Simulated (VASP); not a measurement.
Set up this calculation in VASP 6.6.1, as the native input.

| Quantity | Value |
| --- | --- |
| Task | electric field gradients |
| Functional | PBEsol |
| Potentials or basis | VASP PAW PBE potentials, release 64 (La, Sb) |
| Cutoff | 520 eV |
| k mesh | 10 × 10 × 10 |
| Occupations | fermi-dirac, width 0.05 eV |
| Spin | no spin polarisation |
| Dipole correction | no |
| Further INCAR settings | ALGO = Normal; EDIFF = 1e-08; NBANDS = 15 |

The structure of LaSb lies in POSCAR:

```
LaSb
1.0
    0.0000000000      3.2877022654      3.2877022654
    3.2877022654      0.0000000000      3.2877022654
    3.2877022654      3.2877022654      0.0000000000
La Sb
1 1
Direct
    0.0000000000      0.0000000000      0.0000000000
    0.5000000000      0.5000000000      0.5000000000
```

This cell differs from its parent crystal: volume scaled by 1.04.

These files were run (other wordings do the same):

INCAR

```
PREC = Accurate
ENCUT = 520
EDIFF = 1E-8
ISMEAR = -1
SIGMA = 0.05
LREAL = F
LASPH = T
NELM = 80
ALGO = Normal
ISIF = 2
LWAVE = F
LCHARG = F
GGA = PS
LEFG = T
NBANDS = 15
```

KPOINTS

```
Automatic mesh
0
Gamma
  10 10 10
```

Potentials or basis: VASP PAW PBE potentials, release 64 (La, Sb).

Run with:

```bash
$ cat potpaw_PBE.64/La/POTCAR potpaw_PBE.64/Sb/POTCAR > POTCAR
$ mpirun -np 1 vasp_std > vasp.out
```

Results of the run:

- Pressure: -2.9 GPa
- Band gap on the k mesh: zero (band 8 reaches 6.41 eV, above the bottom of band 9 at 5.98 eV)

Caveat: without QUAD_EFG the Cq values of the log hold for a quadrupole moment of 1 mb, not for the nuclei; the PAW data sets were made with another functional, which shifts forces and pressure a little; spin-orbit coupling is left out, which moves the levels of the heavy elements.

It took 110 s on 1 thread of Intel(R) Xeon(R) Platinum 8259CL CPU @ 2.50GHz (Skylake/Cascade Lake), on a shared host, peak memory 0.25 GiB.
